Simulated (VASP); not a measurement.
A run of VASP 6.6.1 is set up as follows.

INCAR

```
ALGO = Fast
EDIFF = 1E-8
ENCUT = 520
GGA = PE
ISIF = 2
ISMEAR = -1
LASPH = T
LCHARG = F
LEFG = T
LREAL = F
LWAVE = F
NBANDS = 22
NELM = 100
PREC = Accurate
SIGMA = 0.03
```

KPOINTS

```
k-points
0
Gamma
  6 6 5
```

POSCAR

```
BaAlGeH
1.0
    4.3448392139      0.0000000000      0.0000000000
   -2.1724196070      3.7627411346      0.0000000000
    0.0000000000      0.0000000000      5.2160600000
Ba Al Ge H
1 1 1 1
Direct
    0.0000000000      0.0000000000      0.0000000000
    0.6666666667      0.3333333333      0.5395000000
    0.3333333333      0.6666666667      0.4551000000
    0.6666666667      0.3333333333      0.8703000000
```

Potentials or basis: VASP PAW PBE potentials, release 64 (Ba_sv, Al, Ge_d, H).

Command:

```sh
$ cat potpaw_PBE.64/Ba_sv/POTCAR potpaw_PBE.64/Al/POTCAR potpaw_PBE.64/Ge_d/POTCAR potpaw_PBE.64/H/POTCAR > POTCAR
$ mpirun -np 1 vasp_std > vasp.out
```

Question: Estimate the pressure.

Answer: 1.3 GPa.

Question: Estimate the band gap on the k mesh.

Answer: 0.90 eV, indirect (least direct gap 1.32 eV).

Stress tensor (GPa, compression positive):
```
1.41 0.00 0.00
0.00 1.41 0.00
0.00 0.00 0.98
```

Caveat: spin-orbit coupling is left out, which moves the levels of the heavy elements; an odd mesh through Γ misses points on the zone boundary, where band edges often lie.

Time and hardware: the VASP run behind this (4 atoms in its input) needed 2.8 min of wall time on one MPI rank of Intel Xeon Platinum 8259CL (Skylake/Cascade Lake). The host was shared, so the time is rough.
